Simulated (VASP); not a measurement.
# Nb3Sn (Pm-3n) in VASP: relaxation of cell and atoms with BLYP+D3(BJ)

Aim: the relaxation of cell and atoms of Nb3Sn with BLYP+D3(BJ).

Everything below comes from runs of VASP 6.6.1. Logs are shortened: lines on timing, memory, paths and dates and some standing lists are left out, and cuts for length are marked.

### 1 The cell of the first run

Symmetry: Pm-3n, No. 223, cubic system. Conventional cell: a = 5.282 Å, b = 5.282 Å, c = 5.282 Å, α = 90.00°, β = 90.00°, γ = 90.00°. Nb (site symmetry -4m2) has 10 Nb at 2.64 to 3.23 Å and 4 Sn at 2.95 Å within 3.5 Å. Sn (site symmetry m-3) has 12 Nb at 2.95 Å within 3.9 Å.

### 2 Relaxation of cell and atoms, BLYP+D3(BJ)

Contents of INCAR:

```
SYSTEM = Nb3Sn
PREC = Accurate
ENCUT = 600
EDIFF = 1E-6
ISMEAR = 0
SIGMA = 0.1
LREAL = .FALSE.
LASPH = .TRUE.
NELM = 80
ALGO = Fast
ISIF = 3
LWAVE = .FALSE.
LCHARG = .FALSE.
GGA = B5
ALDAX = 1.0
AGGAX = 1.0
AGGAC = 1.0
ALDAC = 0.0
IVDW = 12
VDW_S6 = 1.0
VDW_S8 = 2.6996
VDW_A1 = 0.4298
VDW_A2 = 4.2359
IBRION = 2
NSW = 80
EDIFFG = -0.005
```

Contents of KPOINTS:

```
regular mesh
0
G
  6 6 6
  0 0 0
```

Contents of POSCAR:

```
Nb3Sn
1.0
    5.2821000000      0.0000000000      0.0000000000
    0.0000000000      5.2821000000      0.0000000000
    0.0000000000      0.0000000000      5.2821000000
Nb Sn
6 2
Direct
    0.2500000000      0.0000000000      0.5000000000
    0.5000000000      0.7500000000      0.0000000000
    0.7500000000      0.0000000000      0.5000000000
    0.5000000000      0.2500000000      0.0000000000
    0.0000000000      0.5000000000      0.7500000000
    0.0000000000      0.5000000000      0.2500000000
    0.0000000000      0.0000000000      0.0000000000
    0.5000000000      0.5000000000      0.5000000000
```

Potentials or basis: VASP PAW PBE potentials, release 64 (Nb_sv, Sn_d).

Run with:

```bash
cat potpaw_PBE.64/Nb_sv/POTCAR potpaw_PBE.64/Sn_d/POTCAR > POTCAR
mpirun -np 1 vasp_std > vasp.out
```

OUTCAR:

```text
SYSTEM = Nb3Sn
   PREC = Accurate
   ENCUT = 600
   EDIFF = 1E-6
   ISMEAR = 0
   LREAL = .FALSE.
   LASPH = .TRUE.
   NELM = 80
   ISIF = 3
   GGA = B5
   IVDW = 12
   IBRION = 2
   NSW = 80
   EDIFFG = -0.005
 IVDW          = 12

 ion  position               nearest neighbor table
   1  0.250  0.000  0.500-   3 2.64   3 2.64   8 2.95   7 2.95   8 2.95   7 2.95
   2  0.500  0.750  0.000-   4 2.64   4 2.64   8 2.95   8 2.95   7 2.95   7 2.95
   3  0.750  0.000  0.500-   1 2.64   1 2.64   8 2.95   7 2.95   8 2.95   7 2.95
   4  0.500  0.250  0.000-   2 2.64   2 2.64   8 2.95   8 2.95   7 2.95   7 2.95
   5  0.000  0.500  0.750-   6 2.64   6 2.64   8 2.95   7 2.95   7 2.95   8 2.95
   6  0.000  0.500  0.250-   5 2.64   5 2.64   8 2.95   7 2.95   7 2.95   8 2.95
   7  0.000  0.000  0.000-   1 2.95   2 2.95   3 2.95   4 2.95   5 2.95   6 2.95   1 2.95   3 2.95
                             5 2.95   6 2.95   2 2.95   4 2.95
   8  0.500  0.500  0.500-   1 2.95   2 2.95   3 2.95   4 2.95   5 2.95   6 2.95   2 2.95   4 2.95
                             1 2.95   3 2.95   5 2.95   6 2.95

  LATTYP: Found a simple cubic cell.
 ALAT       =     5.2821000000

  Lattice vectors:

 A1 = (   5.2821000000,   0.0000000000,   0.0000000000)
 A2 = (   0.0000000000,   5.2821000000,   0.0000000000)
 A3 = (   0.0000000000,   0.0000000000,   5.2821000000)

Analysis of symmetry for initial positions (statically):
=====================================================================
 Subroutine PRICEL returns:
 Original cell was already a primitive cell.

 Routine SETGRP: Setting up the symmetry group for a
 simple cubic supercell.

 Subroutine GETGRP returns: Found 48 space group operations
 (whereof 24 operations were pure point group operations)
 out of a pool of 48 trial point group operations.

The static configuration has the point symmetry T_h .
 The point group associated with its full space group is O_h .

Analysis of symmetry for dynamics (positions and initial velocities):
=====================================================================
 Subroutine PRICEL returns:
 Original cell was already a primitive cell.

 Routine SETGRP: Setting up the symmetry group for a
 simple cubic supercell.

 Subroutine GETGRP returns: Found 48 space group operations
 (whereof 24 operations were pure point group operations)
 out of a pool of 48 trial point group operations.

The dynamic configuration has the point symmetry T_h .
 The point group associated with its full space group is O_h .

 Subroutine INISYM returns: Found 48 space group operations
 (whereof 24 operations are pure point group operations),
 and found     1 'primitive' translations

----------------------------------------------------------------------------------------

                                     Primitive cell

  volume of cell :     147.3737

  direct lattice vectors                    reciprocal lattice vectors
     5.282100000  0.000000000  0.000000000     0.189318642  0.000000000  0.000000000
     0.000000000  5.282100000  0.000000000     0.000000000  0.189318642  0.000000000
     0.000000000  0.000000000  5.282100000     0.000000000  0.000000000  0.189318642

  length of vectors
     5.282100000  5.282100000  5.282100000     0.189318642  0.189318642  0.189318642

  position of ions in fractional coordinates (direct lattice)
     0.250000000  0.000000000  0.500000000
     0.500000000  0.750000000  0.000000000
     0.750000000  0.000000000  0.500000000
     0.500000000  0.250000000  0.000000000
     0.000000000  0.500000000  0.750000000
     0.000000000  0.500000000  0.250000000
     0.000000000  0.000000000  0.000000000
     0.500000000  0.500000000  0.500000000

  ion indices of the primitive-cell ions
   primitive index   ion index
                 1           1
                 2           2
                 3           3
                 4           4
                 5           5
                 6           6
                 7           7
                 8           8

----------------------------------------------------------------------------------------

 KPOINTS: regular mesh

Automatic generation of k-mesh.
 Grid dimensions read from file:
 generate k-points for:    6    6    6

 Generating k-lattice:

  Cartesian coordinates                     Fractional coordinates (reciprocal lattice)
     0.031553107  0.000000000  0.000000000     0.166666667  0.000000000  0.000000000
     0.000000000  0.031553107  0.000000000     0.000000000  0.166666667  0.000000000
     0.000000000  0.000000000  0.031553107     0.000000000  0.000000000  0.166666667

  Length of vectors
     0.031553107  0.031553107  0.031553107

  Shift w.r.t. Gamma in fractional coordinates (k-lattice)
     0.000000000  0.000000000  0.000000000

 Subroutine IBZKPT returns following result:
 ===========================================

 Found     20 irreducible k-points:

 Following reciprocal coordinates:
            Coordinates               Weight
  0.000000  0.000000  0.000000      1.000000
  0.166667  0.000000  0.000000      6.000000
  0.333333  0.000000  0.000000      6.000000
  0.500000  0.000000  0.000000      3.000000
  0.166667  0.166667  0.000000     12.000000
  0.333333  0.166667  0.000000     24.000000
[... 12 lines left out ...]
  0.500000  0.500000  0.333333      6.000000
  0.500000  0.500000  0.500000      1.000000
   k-points           NKPTS =     20   k-points in BZ     NKDIM =     20   number of bands    NBANDS=     63
   number of dos      NEDOS =    301   number of ions     NIONS =      8
   total plane-waves  NPLWV =  74088
   dimension x,y,z NGX =    42 NGY =   42 NGZ =   42
   dimension x,y,z NGXF=    84 NGYF=   84 NGZF=   84
   ions per type =               6   2
   NGX,Y,Z   is equivalent  to a cutoff of  13.22, 13.22, 13.22 a.u.
   NGXF,Y,Z  is equivalent  to a cutoff of  26.44, 26.44, 26.44 a.u.
 SYSTEM =  Nb3Sn
   PREC   = accura    normal or accurate (medium, high low for compatibility)
   ISTART =      0    job   : 0-new  1-cont  2-samecut
   ICHARG =      2    charge: 1-file 2-atom 10-const
   ISPIN  =      1    spin polarized calculation?
   LNONCOLLINEAR =      F non collinear calculations
   LSORBIT =      F    spin-orbit coupling
   LASPH  =      T    aspherical Exc in radial PAW
   ENCUT  =  600.0 eV  44.10 Ry    6.64 a.u.  10.55 10.55 10.55*2*pi/ulx,y,z
   NELM   =     80;   NELMIN=  2; NELMDL= -5     # of ELM steps
   EDIFF  = 0.1E-05   stopping-criterion for ELM
   LREAL  =      F    real-space projection
   EDIFFG = -.5E-02   stopping-criterion for IOM
   NSW    =     80    number of steps for IOM
   IBRION =      2    ionic relax: 0-MD 1-quasi-New 2-CG
   NFREE  =      1    steps in history (QN), initial steepest desc. (CG)
   ISIF   =      3    stress and relaxation
   ISYM   =      2    0-nonsym 1-usesym 2-fastsym
   POTIM  = 0.5000    time-step for ionic-motion
   TEBEG  =    0.0;   TEEND  =   0.0 temperature during run
   PSTRESS=    0.0 pullay stress
   NELECT =     106.0000    total number of electrons
   NUPDOWN=      -1.0000    fix difference up-down
   EMIN   =  10.00;   EMAX   =-10.00  energy-range for DOS
   EFERMI =   0.00;   METHOD = LEGACY
   ISMEAR =     0;   SIGMA  =   0.10  broadening in eV -4-tet -1-fermi 0-gaus
   EFERMI_NEDOS =   21; number of points for ismear=-14 and -15
   IALGO  =     68    algorithm
   IMIX   =      4    mixing-type and parameters
     AMIX     =   0.40;   BMIX     =  1.00
     AMIX_MAG =   1.60;   BMIX_MAG =  1.00
  volume/ion in A,a.u.               =      18.42       124.32
  Fermi-wavevector in a.u.,A,eV,Ry     =   1.466798  2.771845 29.272866  2.151495
  Thomas-Fermi vector in A             =   2.582492
   LORBIT       =      0    0 simple, 1 ext, 2 COOP (PROOUT), +10 PAW based schemes
   GGA     = B5    functional components
   LHFCALC =     F    Hartree Fock is set to
   AEXX    =    0.0000 exact exchange contribution
   IVDW    =    12    specifies the selected vdW correction
   LEPSILON=     F    determine dielectric tensor
   LRPA    =     F    only Hartree local field effects (RPA)
 conjugate gradient relaxation of ions
 non-spin polarized calculation
 RMM-DIIS sequential band-by-band and
 Gauss-broadening in eV      SIGMA  =   0.10
  energy-cutoff  :      600.00
  volume of cell :      147.37
 maximum number of plane-waves:      4950
   NGX = 21   NGY = 21   NGZ = 21

--------------------------------------- Ionic step        1  -------------------------------------------

 number of electron     106.0000023 magnetization

 Free energy of the ion-electron system (eV)
  ---------------------------------------------------
  ext. energy  EPLUGINS =         0.00000000
  ---------------------------------------------------
  free energy    TOTEN  =       -59.56682959 eV

  energy without entropy =      -59.49746828  energy(sigma->0) =      -59.53214894

------------------------ aborting loop EDIFF was not reached (unconverged)  ----------------------------

 Edisp (eV)  -13.01533

 E6    (eV) :    -2.9857

 E8    (eV) :   -10.0296
[... 37 lines left out ...]
--------------------------------------- Ionic step        2  -------------------------------------------

 number of electron     105.9999985 magnetization

------------------------ aborting loop EDIFF was not reached (unconverged)  ----------------------------

 Edisp (eV)  -14.09375

 E6    (eV) :    -3.2268

 E8    (eV) :   -10.8670
[... 37 lines left out ...]
--------------------------------------- Ionic step        3  -------------------------------------------

 number of electron     106.0000015 magnetization

------------------------ aborting loop EDIFF was not reached (unconverged)  ----------------------------

 Edisp (eV)  -13.39306

 E6    (eV) :    -3.0702

 E8    (eV) :   -10.3228
[... 37 lines left out ...]
--------------------------------------- Ionic step        4  -------------------------------------------

 number of electron     106.0000014 magnetization

------------------------ aborting loop because EDIFF is reached ----------------------------------------

 Edisp (eV)  -13.40719

 E6    (eV) :    -3.0734

 E8    (eV) :   -10.3338
[... 37 lines left out ...]
--------------------------------------- Ionic step        5  -------------------------------------------

 number of electron     106.0000015 magnetization

------------------------ aborting loop because EDIFF is reached ----------------------------------------

 Edisp (eV)  -13.38394

 E6    (eV) :    -3.0682

 E8    (eV) :   -10.3157
[... 37 lines left out ...]
--------------------------------------- Ionic step        6  -------------------------------------------

 number of electron     106.0000015 magnetization

------------------------ aborting loop because EDIFF is reached ----------------------------------------

 Edisp (eV)  -13.39120

 E6    (eV) :    -3.0698

 E8    (eV) :   -10.3214
[... 37 lines left out ...]
--------------------------------------- Ionic step        7  -------------------------------------------

 number of electron     106.0000014 magnetization

 Free energy of the ion-electron system (eV)
  ---------------------------------------------------
  ext. energy  EPLUGINS =         0.00000000
  ---------------------------------------------------
  free energy    TOTEN  =       -59.24429325 eV

  energy without entropy =      -59.17676734  energy(sigma->0) =      -59.21053029

 E-fermi :  12.4050     XC(G=0): -11.8954

 val. band max:       12.4001134908   @ k =   0.5000   0.5000   0.1667
 cond. band min:      12.4097053264   @ k =   0.5000   0.3333   0.0000
 fundamental gap:      0.0095918356
 Fermi energy:        12.4049644512

 k-point     1 :       0.0000    0.0000    0.0000
  band No.  band energies     occupation
      1     -42.0304      2.00000
      2     -41.9469      2.00000
      3     -41.9469      2.00000
      4     -41.6988      2.00000
      5     -41.6988      2.00000
      6     -41.6988      2.00000
[... 1309 lines left out ...]
     62      14.8875      0.00000
     63      14.8887      0.00000

------------------------ aborting loop because EDIFF is reached ----------------------------------------

 Edisp (eV)  -13.39759

 E6    (eV) :    -3.0712

 E8    (eV) :   -10.3264
[... 31 lines left out ...]
  FREE ENERGIE OF THE ION-ELECTRON SYSTEM (eV)
  ---------------------------------------------------
  free  energy   TOTEN  =       -72.6418856863 eV

  energy  without entropy=      -72.5743597760  energy(sigma->0) =      -72.60812273

 reached required accuracy - stopping structural energy minimisation
```

Run time: 41 min. Hardware: 1 thread of Intel Xeon 6975P-C (Granite Rapids), shared host; peak memory 0.41 GiB.

Results:

```
Free energy                           : -72.6419 eV
Relaxed volume                        : 17.92 Å³/atom
Relaxed cell                          : a = 5.234 Å, b = 5.234 Å, c = 5.234 Å, α = 90.00°, β = 90.00°, γ = 90.00°
Space group after relaxing (to 0.1 Å) : Pm-3n (No. 223)
Energy gained by relaxing             : 7.5 meV/atom
Ionic steps                           : 7
Pressure after relaxing               : 0.0 GPa
Band gap on the k mesh                : zero (bands 53 and 54 overlap by 0.64 eV)
Dispersion energy per atom            : -1.675 eV
```

Step by step:
| step | energy change (eV) | largest force (eV/Å) | pressure (GPa) | volume (Å³) |
| --- | --- | --- | --- | --- |
| 1 | 0.0000 | 0.0000 | -4.48 | 147.37 |
| 2 | 0.1307 | 0.0000 | 9.42 | 136.66 |
| 3 | -0.0586 | 0.0000 | -0.19 | 143.43 |
| 4 | -0.0596 | 0.0000 | 0.12 | 143.28 |
| 5 | -0.0597 | 0.0000 | -0.15 | 143.52 |
| 6 | -0.0597 | 0.0000 | -0.08 | 143.45 |
| 7 | -0.0597 | 0.0000 | 0.00 | 143.38 |

Final structure:
```
CELL_PARAMETERS angstrom
5.23398 0.00000 0.00000
0.00000 5.23398 0.00000
0.00000 0.00000 5.23398
ATOMIC_POSITIONS crystal
Nb 0.25000 0.00000 0.50000
Nb 0.50000 0.75000 0.00000
Nb 0.75000 0.00000 0.50000
Nb 0.50000 0.25000 0.00000
Nb 0.00000 0.50000 0.75000
Nb 0.00000 0.50000 0.25000
Sn 0.00000 0.00000 0.00000
Sn 0.50000 0.50000 0.50000
```

Levels at points of the mesh, in eV from the Fermi level:
| k point | band 49 | band 50 | band 51 | band 52 | band 53 | band 54 | band 55 | band 56 | band 57 | band 58 |
| --- | --- | --- | --- | --- | --- | --- | --- | --- | --- | --- |
| (0.00, 0.00, 0.00) | -1.48 | -0.56 | -0.56 | -0.56 | -0.09 | -0.09 | 2.37 | 2.37 | 2.37 | 2.57 |
| (0.50, 0.00, 0.00) | -1.07 | -1.07 | -0.89 | -0.89 | -0.34 | -0.34 | 1.54 | 1.54 | 2.18 | 2.18 |
| (0.50, 0.50, 0.00) | 0.11 | 0.11 | 0.12 | 0.12 | 0.30 | 0.55 | 0.65 | 0.65 | 0.75 | 0.86 |
| (0.50, 0.50, 0.50) | 0.02 | 0.02 | 0.02 | 0.02 | 0.14 | 0.14 | 0.14 | 0.14 | 0.14 | 0.14 |

Caveat: the PAW data sets were made with another functional, which shifts forces and pressure a little; spin-orbit coupling is left out, which moves the levels of the heavy elements.
